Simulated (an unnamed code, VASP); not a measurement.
# AlCo in two plane-wave programs, part 2 of 2

Wanted: the spread between two codes on one cell, functional and k mesh. The cell is taken from a series of runs on this material, whose earlier steps may have relaxed, scaled, displaced or heated it; both programs get it as it stands.

VASP 6.6.1 and the unnamed code.

So far: The structure; VASP: zone-centre phonons, PBEsol.

### Step 3. The unnamed code: zone-centre phonons, PBEsol

Level of this step: the unnamed code beside VASP: Kohn-Sham DFT, plane waves, PBEsol (unnamed code).

The unnamed code runs on its PAW soft_1 files.

The same cell, functional, mesh and smearing now go to the unnamed code, which takes its cutoff from its data sets.

input.yaml reads:

```yaml
crystal:
  lattice:
    - [2.8753164623, 0.0597808223, 0.0]
    - [0.0597808223, 2.8753164623, 0.0]
    - [0.0, 0.0, 2.7863023983]
  atoms:
    - { symbol: Al, position: [0.0, 0.0, 0.0] }
    - { symbol: Co, position: [0.5, 0.5, 0.5] }
kpoints:
  mp_grid: { grid: [16, 16, 16] }
hamiltonian:
  xc: pbesol
  pseudopotentials: { kind: paw, paw: { folder: soft_1 }, xc_functional: pbe }
scf:
  occupations: { method: methfessel_paxton, width: 0.2 }
output:
  eigenvalues: true
phonons:
  method: dfpt
```

Launch:

```bash
$ dft run input.yaml --threads 4 --pin off --max-ram 10240MiB --backend cpu --events-out ev --progress --plain --runs-dir out
```

Numbers of over 12 decimals in the logs are rounded to 6 here.

The log of the run:

```text
zone centre: on kpoints.mp_grid the ground state, and the responses unless they are solved on pairs of k-points, stand on 1170 of the mesh's 4096 k-points, reduced under 4 symmetry operations, with k and −k counted as one. Each operation leaves every solved displacement unchanged or reverses it
Engine: dft, aarch64-unknown-linux-gnu
Pseudopotentials: kind: paw
Pseudopotential: Al, paw, valence charge 3, recommended cutoff 420 eV (normal), soft_1/Al.paw
Pseudopotential: Co, paw, valence charge 17, recommended cutoff 420 eV (normal), soft_1/Co.paw
Functional definition: PBEsol
  exchange = pbesol_x
  correlation = pbesol_c
Crystal: 2 atoms, lattice volume = 23.026 Å³
Basis set: ecut = 420 eV, 453 PW (Γ), exchange–correlation on 40×40×40 points (8 copies of the dense FFT grid, shifted against one another)
Bands: 14, of which v1, the nominal top of the filled ones, is band 10 counted from 1 (9 counted from 0)
Symmetry: 8 space group operations
k-points: 1170 of 4096 (irreducible under 4 space group operations)
Non-local potential: Al, projectors of the file, l = 0: 2, l = 1: 2, l = 2: 1
Non-local potential: Co, projectors of the file, l = 0: 3, l = 1: 2, l = 2: 3, l = 3: 1
PAW form: soft (Blöchl's): semilocal exchange-correlation on the pseudo side does not see the compensation charge
PAW frozen core: Al, regenerated for the run's functional, and the local potential with it (the file was generated under x = pbe(κ = 0.804, μ = 0.219515), c = pbe(β = 0.066725))
PAW frozen core: Co, regenerated for the run's functional, and the local potential with it (the file was generated under x = pbe(κ = 0.804, μ = 0.219515), c = pbe(β = 0.066725))
PAW one-centre angular grid: Al, 110 points (default); XC on 64 Gauss nodes
PAW one-centre angular grid: Co, 590 points (default); XC on 64 Gauss nodes
Initial density: superposition of atomic densities (chi_scale 0.1, normalization cell, long waves kept (reshape's long-wave potential 0.00 eV rms))
Initial wavefunctions: pseudopotential atomic-orbital guess
Functional: x = pbesol(κ = 0.804, μ = 0.123457), c = pbesol(β = 0.046)
SCF iter   1: F=—  HF=-5618.973164 eV  |F-HF|=—  |Δ(HF+E_count)|=         —  Δρ=7.47e-2  dr2=1.11e0  ethr=3.10e-3  ⟨swp⟩=4.0  Hψ=74337  notcnv=0
preconditioner: auto → none  [metal: Δε(μ)=0.003 eV  Ē_g=8.524 eV  σ=0.200 eV  W_gap=0.01  n_scr=6 (ndim 8)  ℏωp=26.8 eV  f_vac=0.000  D(μ)=1.00/eV (n_scr^D=6)  sad-step TF]
SCF iter   2: F=—  HF=-5618.959682 eV  |F-HF|=—  |Δ(HF+E_count)|=   1.35e-2  S|Δr|=    0.00e0  Δρ=7.92e-2  dr2=1.27e0  ethr=3.10e-3  ⟨swp⟩=1.0  Hψ=25740  notcnv=0
SCF iter   3: F=—  HF=-5618.751969 eV  |F-HF|=—  |Δ(HF+E_count)|=   2.08e-1  S|Δr|=    0.00e0  Δρ=1.58e-2  dr2=4.74e-2  ethr=3.10e-3  ⟨swp⟩=2.2  Hψ=22531  notcnv=0
SCF iter   4: F=—  HF=-5618.744387 eV  |F-HF|=—  |Δ(HF+E_count)|=   7.58e-3  S|Δr|=    0.00e0  Δρ=2.67e-3  dr2=1.27e-3  ethr=2.37e-4  ⟨swp⟩=1.1  Hψ=25210  notcnv=0  defer=14
SCF iter   5: F=—  HF=-5618.744091 eV  |F-HF|=—  |Δ(HF+E_count)|=   2.95e-4  S|Δr|=    0.00e0  Δρ=2.57e-4  dr2=1.08e-5  ethr=6.35e-6  ⟨swp⟩=2.0  Hψ=19211  notcnv=0  defer=14
SCF iter   6: F=—  HF=-5618.744087 eV  |F-HF|=—  |Δ(HF+E_count)|=   4.13e-6  S|Δr|=    0.00e0  Δρ=2.43e-5  dr2=7.32e-8  ethr=5.41e-8  ⟨swp⟩=2.1  Hψ=22925  notcnv=0  defer=14
SCF iter   7: F=—  HF=-5618.744082 eV  |F-HF|=—  |Δ(HF+E_count)|=   5.01e-6  S|Δr|=    0.00e0  Δρ=4.51e-6  dr2=2.86e-9  ethr=3.66e-10  ⟨swp⟩=2.3  Hψ=27639  notcnv=0  defer=14
SCF iter   8: F=—  HF=-5618.744082 eV  |F-HF|=—  |Δ(HF+E_count)|=  9.21e-10  S|Δr|=    0.00e0  Δρ=5.64e-7  dr2=6.39e-11  ethr=1.43e-11  ⟨swp⟩=2.1  Hψ=22087  notcnv=0  defer=14
SCF iter   9: F=-5618.744082 eV  HF=-5618.744082 eV  |F-HF|=3.64e-12  |Δ(HF+E_count)|=  1.82e-11  S|Δr|=    0.00e0  Δρ=6.02e-8  dr2=3.00e-13  ethr=1.00e-12  ⟨swp⟩=5.1  Hψ=67097  notcnv=0
SCF 1 converged in 9 iterations: F = -5618.744082 eV  dr2 = 3.00e-13
  greatest PAW one-centre occupation: 1.001 electrons in one spin orbital (limit 2), on the Co atom at site 1 (counted from 0), in its partial waves of l = 1
DFPT response loops at Γ: preconditioner auto → Kerker (q_TF=auto, 2.665 Å⁻¹) (partly filled bands, converged f_vac=0.000); β = 1.00, the filter's whole step (`scf.mixing.beta` (0.50) is not read by the response loops under this deck's `scf.mixing.preconditioner`; to damp them name `kerker` or `kerker_dos`, under which they read `scf.mixing.beta`, and type it under 1.00, their step now; both keys bind the ground state too); Broyden in place of MSR1
SCF converged after 9 iterations
Stability not checked: this state was not tested for a lower state beside it, because cold or Methfessel-Paxton smearing, or corrected tetrahedra, fill the levels in a way that the test cannot read (fill_not_monotonic; see scf.lower_state_search)
Free energy (F): -5618.744082 eV
Harris-Foulkes:  -5618.744082 eV  (|F-HF|=3.64e-12)
Internal energy: -5618.744082 eV  (E = F + TS)
E sigma→0 (E₀):  -5618.744082 eV
Entropy (-TS):   -0.000001 eV (-0.000 meV/atom)
Fermi energy:    14.412954 eV
Step filling:    the computed levels leave a gap of 0.0009 eV = 0.0 smearing widths at the electron count; against every level under it full and every level over it empty, smearing changes F+E_penalty+E_count by +0.315 meV and its σ→0 estimate by +0.315 meV
--- Per-component energies (eV) ---
  E_band       = -283.662599
  E_kinetic    = 322.267644
  E_local      = -3487.428608  (includes V_loc(G=0)·N_el)
  E_nonlocal   = 450.030647
  E_hartree    = 1574.291070
  E_xc         = -131.317202
  E_vxc        = -150.675870  (∫ρ·V_xc dr)
  E_paw        = -2000.511519  (= ΣΔE_a)
  E_vpaw       = -566.438529  (= ΣTr[D̂ρ^β])
  E_aug_tail   = -0.000021  (compensation charges beyond the density's cutoff)
  E_ewald      = -2346.283653
  E_core_change = 0.207559  (= ΣΔE_core)
  E_smearing   = -0.000001  (= −TS)
  E_closure    = 0.000000  (closes the sum)
  Σ components = -5618.744082   (vs F -5618.744082, Δ=0.00e0)
--- Band table (eV; the first three rows and the last of 1170) ---
  k-point 0: bands = [... 6 lower, 11.4334, 13.5197, 13.5965, 13.7148, 19.9066, 20.1566, 21.1729, 23.0781]
  k-point 1: bands = [... 6 lower, 11.4342, 13.5249, 13.5469, 13.6694, 20.0204, 20.2640, 20.2937, 23.0713]
  k-point 2: bands = [... 6 lower, 11.4792, 13.4119, 13.5399, 13.5452, 18.8520, 20.3487, 20.5751, 23.0510]
  k-point 1169: bands = [... 6 lower, 10.5338, 14.1574, 14.2791, 16.4433, 16.7493, 17.0373, 18.7147, 19.5556]
--- Phonons (Γ-DFPT): 4 representative perturbations + reference, on 1170 of 4096 k-points (Σ response iterations 12) ---
  k mesh reduced under 4 symmetry operations, with k and −k counted as one. Each operation leaves every solved displacement unchanged or reverses it
  ASR residual: 1.044e-5 → 0.000e0 eV/Å²; symmetrization residual: 1.960e-6 eV/Å²
  ASR residual per site (eV/Å²): 1.87e-6 1.04e-5
  Γ frequencies (cm⁻¹): 0.00 0.00 0.00 293.32 326.64 355.00
  non-analytic LO–TO correction: not included (Born effective charges unavailable; polar crystals: no LO–TO splitting at Γ)
```

Run time: 37 s. Hardware: 4 threads of Arm Neoverse V1, shared host; peak memory 1.3 GiB.

### Step 4. Differences

Known differences besides the potentials themselves: the data sets hold 20 valence electrons in the unnamed code (on its PAW soft_1 files) and 12 in VASP; the cutoff is 420 eV in the unnamed code and 600 eV in VASP; the unnamed code makes its cores anew for this functional, VASP keeps those of its PBE data sets. Total energies have different zeros and are not compared.

Compared:

| quantity | unnamed code | VASP | difference |
| --- | --- | --- | --- |
| optical mode 1 (cm⁻¹) | 293.3 | 294.5 | -0.40 % |
| optical mode 2 (cm⁻¹) | 326.6 | 327.8 | -0.35 % |
| optical mode 3 (cm⁻¹) | 355.0 | 356.5 | -0.42 % |

Modes are paired by rising frequency, not by their patterns, so a pair may set unlike modes beside each other; they are those without the splitting of longitudinal modes.

### Step 5. Outcome

```json
{"r.m.s. difference of the optical zone-centre modes, each program's sorted by frequency (zone-centre phonons, PBEsol)": "1.3 cm⁻¹"}
```

**Reading.** The r.m.s. difference of the optical zone-centre modes, each program's sorted by frequency is 1.3 cm⁻¹ (zone-centre phonons, PBEsol). The data sets hold unlike numbers of valence electrons (20 in the unnamed code and 12 in VASP), so part of the differences may come from the potentials. How closely two codes agree says nothing of how well the functional describes the real material.

[Lines on the potential files, build, host, timing and source positions are cut from VASP's logs without a mark.]

[Logs are printed without paths, hosts, clocks, repeated set-up lines and the standing remarks that a program may print on its own settings, such as how far it seeks lower states.]

[Hosts, paths, dates, database ids (printed as entryN), source tags and the programs' standing remarks are cut or masked in the printed files.]

[VASP runs that did not converge can be left out without a line of their own.]
